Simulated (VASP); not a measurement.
This VASP 6.6.1 run on CaZn2Sb2 needs a look.

File INCAR:

```
SYSTEM = CaZn2Sb2
ALGO = Fast ; EDIFF = 1E-6
ENCUT = 520 ; GGA = PS
ISIF = 2 ; ISMEAR = -5
LASPH = .True. ; LCHARG = .False.
LREAL = .False. ; LWAVE = .False.
NELM = 93 ; PREC = Accurate
SIGMA = 0.05
```

The input KPOINTS:

```
k-points
0
Gamma
  2 1 1
  0 0 0
```

POSCAR

```
CaZn2Sb2
1.0
    4.4410000000      0.0000000000      0.0000000000
   -2.2205000000      3.8460188182      0.0000000000
    0.0000000000      0.0000000000      7.4640000000
Sb Zn Ca
2 2 1
Direct
    0.6666666667      0.3333333333      0.7429000000
    0.3333333333      0.6666666667      0.2571000000
    0.6666666667      0.3333333333      0.3693000000
    0.3333333333      0.6666666667      0.6307000000
    0.0000000000      0.0000000000      0.0000000000
```

The input KPOINTS_OPT:

```
path GMKGALHA,LM,KH
10
line-mode
reciprocal
 0.0000000000  0.0000000000  0.0000000000  G
 0.5000000000  0.0000000000  0.0000000000  M

 0.5000000000  0.0000000000  0.0000000000  M
 0.3333333333  0.3333333333  0.0000000000  K

 0.3333333333  0.3333333333  0.0000000000  K
 0.0000000000  0.0000000000  0.0000000000  G

 0.0000000000  0.0000000000  0.0000000000  G
 0.0000000000  0.0000000000  0.5000000000  A

 0.0000000000  0.0000000000  0.5000000000  A
 0.5000000000  0.0000000000  0.5000000000  L

 0.5000000000  0.0000000000  0.5000000000  L
 0.3333333333  0.3333333333  0.5000000000  H

 0.3333333333  0.3333333333  0.5000000000  H
 0.0000000000  0.0000000000  0.5000000000  A

 0.5000000000  0.0000000000  0.5000000000  L
 0.5000000000  0.0000000000  0.0000000000  M

 0.3333333333  0.3333333333  0.0000000000  K
 0.3333333333  0.3333333333  0.5000000000  H
```

Potentials or basis: VASP PAW PBE potentials, release 64 (Sb, Zn, Ca_sv).

Launch:

```console
$ cat potpaw_PBE.64/Sb/POTCAR potpaw_PBE.64/Zn/POTCAR potpaw_PBE.64/Ca_sv/POTCAR > POTCAR
$ mpirun -np 1 vasp_std > vasp.out
```

OUTCAR:

```text
SYSTEM = CaZn2Sb2
   EDIFF = 1E-6
   ENCUT = 520
   GGA = PS
   ISIF = 2
   ISMEAR = -5
   LASPH = .True.
   LREAL = .False.
   NELM = 93
   PREC = Accurate
[... 124 lines left out ...]
|     EEEEEEE  RRRRRR   RRRRRR   OOOOOOO  RRRRRR      ###     ###     ###     |
|     E        R     R  R     R  O     O  R     R     ###     ###     ###     |
|     E        R     R  R     R  O     O  R     R     ###     ###     ###     |
|     EEEEE    RRRRRR   RRRRRR   O     O  RRRRRR       #       #       #      |
|     E        R   R    R   R    O     O  R   R                               |
|     E        R    R   R    R   O     O  R    R      ###     ###     ###     |
|     EEEEEEE  R     R  R     R  OOOOOOO  R     R     ###     ###     ###     |
|                                                                             |
|     IBZKPT: tetrahedron method fails for NKPT<4. NKPT = 2                   |
|                                                                             |
|       ---->  I REFUSE TO CONTINUE WITH THIS SICK JOB ... BYE!!! <----       |
|                                                                             |
 -----------------------------------------------------------------------------
```

On the terminal:

```text
POSCAR found type information on POSCAR SbZnCa
 POSCAR found :  3 types and       5 ions
[... 44 lines left out ...]

1
```

Task: How did it end, and where is the flaw?

Result: The input was rejected before any iteration. The input holds a flaw that was put in on purpose: tetrahedra on too few k points (ISMEAR = -5; k = 2 × 1 × 1).
